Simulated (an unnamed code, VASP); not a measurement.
# LiBr in two plane-wave programs

Aim: how closely do two programs agree when they are given the same cell, functional and k mesh? The cell is taken from a series of VASP runs on this material, whose earlier steps may have relaxed, scaled or displaced it; both programs get it as it stands.

Main program and level: unnamed code; plane waves, with VASP 6.6.1 beside it; band structure at PBE0.

## 1. Starting point

It takes space group Fm-3m (No. 225, cubic). Conventional cell: a = 5.501 Å, b = 5.501 Å, c = 5.501 Å, α = 90.00°, β = 90.00°, γ = 90.00°. Nearest to Br lie 6 Li at 2.75 Å. Nearest to Li lie 6 Br at 2.75 Å. Farther neighbours and most contacts between anions are not listed.

Structure file:

```xyz
2
Lattice="0.0000 2.7506 2.7506 2.7506 0.0000 2.7506 2.7506 2.7506 0.0000" Properties=species:S:1:pos:R:3 pbc="T T T"
Br    2.7506    2.7506    2.7506
Li    0.0000    0.0000    0.0000
```

## 2. VASP: band structure, PBE0

Levels along a path test the potential and the projectors away from the mesh points.

Lines of VASP's logs that name or quote its potential files are left out.

The run reads the wave functions of an earlier VASP run, which isn't shown here.

File INCAR:

```
SYSTEM = LiBr
PREC = Accurate
ENCUT = 580
EDIFF = 1E-06
NELM = 100
ISMEAR = 0
SIGMA = 0.03
LREAL = .FALSE.
ALGO = Normal
LHFCALC = .TRUE.
AEXX = 0.25
GGA = PE
LASPH = .TRUE.
NBANDS = 11
PRECFOCK = Fast
HFRCUT = -1
LORBIT = 11
LWAVE = .FALSE.
LCHARG = .FALSE.
KPAR = 4
```

File POSCAR:

```
LiBr
1.0
    0.0000000000      2.7506500000      2.7506500000
    2.7506500000      0.0000000000      2.7506500000
    2.7506500000      2.7506500000      0.0000000000
Br Li
1 1
Direct
    0.5000000000      0.5000000000      0.5000000000
    0.0000000000      0.0000000000      0.0000000000
```

File KPOINTS:

```
Automatic mesh
0
Gamma
5 5 5
0 0 0
```

File KPOINTS_OPT:

```
Line mode
10
Line-mode
Reciprocal
  0.00000000   0.00000000   0.00000000 GAMMA
  0.50000000   0.00000000   0.50000000 X

  0.50000000   0.00000000   0.50000000 X
  0.50000000   0.25000000   0.75000000 W

  0.50000000   0.25000000   0.75000000 W
  0.37500000   0.37500000   0.75000000 K

  0.37500000   0.37500000   0.75000000 K
  0.00000000   0.00000000   0.00000000 GAMMA

  0.00000000   0.00000000   0.00000000 GAMMA
  0.50000000   0.50000000   0.50000000 L

  0.50000000   0.50000000   0.50000000 L
  0.62500000   0.25000000   0.62500000 U

  0.62500000   0.25000000   0.62500000 U
  0.50000000   0.25000000   0.75000000 W

  0.50000000   0.25000000   0.75000000 W
  0.50000000   0.50000000   0.50000000 L

  0.50000000   0.50000000   0.50000000 L
  0.37500000   0.37500000   0.75000000 K

  0.62500000   0.25000000   0.62500000 U
  0.50000000   0.00000000   0.50000000 X
```

PAW data sets: Br and Li_sv (PBE family, release 64).

Run with:

```sh
mpirun -np 4 vasp_std
```

Numbers of over 12 decimals in the logs are rounded to 6 here.

Output:

```text
[banner, memory and clock lines left out]
running    4 mpi-ranks, on    1 nodes
 distrk:  each k-point on    1 cores,    4 groups
 distr:  one band on    1 cores,    1 groups

 POSCAR found type information on POSCAR BrLi
 POSCAR found :  2 types and       2 ions
 LDA part: xc-table for (Slater+PW92), standard interpolation
 found WAVECAR, reading the header
 POSCAR, INCAR and KPOINTS ok, starting setup
 FFT: planning ... GRIDC
 FFT: planning ... GRID_SOFT
 FFT: planning ... GRID
 HFRCUT set to (new)   10.749439
 reading WAVECAR
 the WAVECAR file was read successfully
 initial charge from wavefunction
 entering main loop
       N       E                     dE             d eps       ncg     rms          rms(c)
DAV:   1    -0.810898017646E+01   -0.81090E+01   -0.67261E-01   303   0.572E+00    0.108E+00
DAV:   2    -0.811578123599E+01   -0.68011E-02   -0.16876E-02   241   0.103E+00    0.734E-01
DAV:   3    -0.811383562049E+01    0.19456E-02   -0.95977E-04   251   0.262E-01    0.447E-01
DAV:   4    -0.811319899860E+01    0.63662E-03   -0.49809E-04   361   0.140E-01    0.268E-01
DAV:   5    -0.811304008366E+01    0.15891E-03   -0.14823E-04   353   0.790E-02    0.160E-01
DAV:   6    -0.811299833177E+01    0.41752E-04   -0.36508E-05   367   0.420E-02    0.948E-02
DAV:   7    -0.811298723877E+01    0.11093E-04   -0.10257E-05   318   0.247E-02    0.556E-02
DAV:   8    -0.811298463523E+01    0.26035E-05   -0.34204E-06   313   0.155E-02    0.323E-02
DAV:   9    -0.811298423608E+01    0.39915E-06   -0.11416E-06   218   0.954E-03
   1 F= -.81129842E+01 E0= -.81129842E+01  d E =-.608158E-28
 Start KPOINTS_OPT (optional k-point list driver)
k-point batch [1-10\100]
       N       E                     dE             ncg
DAV:   1    -0.800734500586E+03   -0.25160E+04      220
DAV:   2    -0.133608568880E+04   -0.53535E+03      256
DAV:   3    -0.138059681262E+04   -0.44511E+02      329
DAV:   4    -0.138140148655E+04   -0.80467E+00      308
DAV:   5    -0.138141308181E+04   -0.11595E-01      315
DAV:   6    -0.138141317815E+04   -0.96341E-04      285
DAV:   7    -0.138141317920E+04   -0.10451E-05      306
DAV:   8    -0.138141317921E+04   -0.72916E-08      226
[...]
k-point batch [91-100\100]
       N       E                     dE             ncg
DAV:   1    -0.930656979815E+03   -0.52008E+04      220
DAV:   2    -0.139274521544E+04   -0.46209E+03      259
DAV:   3    -0.142781964135E+04   -0.35074E+02      315
DAV:   5    -0.142860686178E+04   -0.68547E-02      316
DAV:   6    -0.142860690645E+04   -0.44670E-04      297
DAV:   7    -0.142860690670E+04   -0.24525E-06      317
```

OUTCAR, selected parts (step 2):

```text
ion  position               nearest neighbor table
   1  0.500  0.500  0.500-
   2  0.000  0.000  0.000-

  LATTYP: Found a face centered cubic cell.
 ALAT       =     5.5013000000

 Subroutine GETGRP returns: Found 48 space group operations
 (whereof 48 operations were pure point group operations)

The static configuration has the point symmetry O_h .

 Found     10 irreducible k-points:

   k-points           NKPTS =     10   k-points in BZ     NKDIM =    125   number of bands    NBANDS=     11

   dimension x,y,z NGX =    32 NGY =   32 NGZ =   32
   dimension x,y,z NGXF=    64 NGYF=   64 NGZF=   64

   ENCUT  =  580.0 eV  42.63 Ry    6.53 a.u.   7.64  7.64  7.64*2*pi/ulx,y,z

   NELECT =      10.0000    total number of electrons

 k-points in reciprocal lattice and weights: Automatic mesh
   0.00000000  0.00000000  0.00000000       0.008
   0.20000000  0.00000000  0.00000000       0.064
   0.40000000  0.00000000  0.00000000       0.064
   0.20000000  0.20000000  0.00000000       0.048
   0.40000000  0.20000000  0.00000000       0.192
  -0.40000000  0.20000000  0.00000000       0.192
  -0.20000000  0.20000000  0.00000000       0.096
   0.40000000  0.40000000  0.00000000       0.048
  -0.40000000  0.40000000  0.00000000       0.096
  -0.40000000  0.40000000  0.20000000       0.192

  exchange ACFDT corr.  =         0.00000000  see jH, gK, PRB 81, 115126

 average (electrostatic) potential at core
       1 -59.4394       2 -57.2100

 E-fermi :  -0.6836

 k-point     1 :       0.0000    0.0000    0.0000
  band No.  band energies     occupation
      1     -48.2467      2.00000
      2     -15.5368      2.00000
      3      -0.9104      2.00000
      4      -0.9104      2.00000
      5      -0.9104      2.00000
      6       5.9399      0.00000
      7      11.6451      0.00000
      8      11.6451      0.00000
      9      11.6451      0.00000
     10      13.5866      0.00000
    ...

 k-point     2 :       0.2000    0.0000    0.0000
  band No.  band energies     occupation
      1     -48.2462      2.00000
      2     -15.3687      2.00000
      3      -2.2364      2.00000
      4      -1.0162      2.00000
      5      -1.0162      2.00000
      6       6.9044      0.00000
      7      10.6797      0.00000
      8      10.8348      0.00000
      9      10.8348      0.00000
     10      13.0666      0.00000
    ...

 k-point     3 :       0.4000    0.0000    0.0000
  band No.  band energies     occupation
      1     -48.2455      2.00000
      2     -15.0624      2.00000
      3      -3.8291      2.00000
      4      -1.1748      2.00000
      5      -1.1748      2.00000
      6       6.7159      0.00000
      7       9.4210      0.00000
      8       9.4210      0.00000
      9      12.5783      0.00000
     10      14.8515      0.00000
    ...

  energy-cutoff  :      580.00
  volume of cell :       41.62
      direct lattice vectors                 reciprocal lattice vectors
     0.000000000  2.750650000  2.750650000    -0.181775217  0.181775217  0.181775217
     2.750650000  0.000000000  2.750650000     0.181775217 -0.181775217  0.181775217
     2.750650000  2.750650000  0.000000000     0.181775217  0.181775217 -0.181775217

 POSITION                                       TOTAL-FORCE (eV/Angst)
 -----------------------------------------------------------------------------------
      2.75065      2.75065      2.75065         0.000000      0.000000      0.000000
      0.00000      0.00000      0.00000        -0.000000     -0.000000     -0.000000
 -----------------------------------------------------------------------------------
    total drift:                               -0.000000      0.000000      0.000000

  FREE ENERGIE OF THE ION-ELECTRON SYSTEM (eV)
  ---------------------------------------------------
  free  energy   TOTEN  =        -8.1129842361 eV

  energy  without entropy=       -8.1129842361  energy(sigma->0) =       -8.11298424

 total charge
# of ion       s       p       d       tot
------------------------------------------
    1        1.594   3.347   0.004   4.945
    2        2.003   0.032   0.000   2.035
--------------------------------------------------
tot          3.597   3.379   0.004   6.980

[... 3 further parts left out ...]
```

The k-mesh is coarse for unscreened exact exchange, which converges slowly with it.

[end of part 1 of 2]

[Lines on the potential files, build, host, timing and source positions are cut from VASP's logs without a mark.]

[Logs are printed without paths, hosts, clocks, repeated set-up lines and the standing remarks that a program may print on its own settings, such as how far it seeks lower states.]

[Hosts, paths, dates, database ids (printed as entryN), source tags and the programs' standing remarks are cut or masked in the printed files.]
